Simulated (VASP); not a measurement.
PdPt:

```
Pt Pd
1.0
     1.38340    0.79871    4.56037
    -1.38340    0.79871    4.56037
     0.00000   -1.59741    4.56037
Pt Pd
1 1
Cartesian
  0.0000 0.0000 6.8406
  0.0000 0.0000 0.0000
```

The cell comes from a database or a generator and needn't be the stable form of this composition.

| Property | Result |
| --- | --- |
| Program | VASP 6.6.1 |
| Task | relaxation of cell and atoms |
| Functional | revPBE |
| Potentials or basis | VASP PAW PBE potentials, release 64 (Pt, Pd) |
| Cutoff | 600 eV |
| k mesh | 11 × 11 × 11 |
| Occupations | fermi-dirac, width 0.05 eV |
| Spin | no spin polarisation |

At the start: pressure 7.1 GPa; volume 15.12 Å³/atom.

Problem. Where does the relaxation end?

Solution. Over 6 steps the energy falls by 11.3 meV/atom and the volume is 15.63 Å³/atom (+3.4 %); space group R-3m (No. 166, to 0.05 Å).

The path:
```csv
step,energy change (eV),largest force (eV/Å),pressure (GPa),volume (Å³)
1,0.0000,0.0000,7.13,30.23
2,0.0466,0.0000,-10.26,33.27
3,-0.0224,0.0000,-0.14,31.29
4,-0.0224,0.0000,-0.02,31.26
5,-0.0226,0.0000,0.01,31.26
6,-0.0226,0.0000,0.02,31.25
```

Final structure:
```yaml
crystal:
  lattice:
    - [1.40197, 0.80943, 4.59012]
    - [-1.40197, 0.80943, 4.59012]
    - [0.00000, -1.61886, 4.59012]
  atoms:
    - { symbol: Pt, position: [0.50000, 0.50000, 0.50000] }
    - { symbol: Pd, position: [0.00000, 0.00000, 0.00000] }
```

Caveat: the PAW data sets were made with another functional, which shifts forces and pressure a little.

Cost: the revPBE cell relaxation behind this (2 atoms in its input) needed 12 min of wall time on one MPI rank of AMD EPYC 7R43 (Zen 3). Launch command: `mpirun -np 1 vasp_std > vasp.out`. The host was shared with other jobs, which can slow a run.
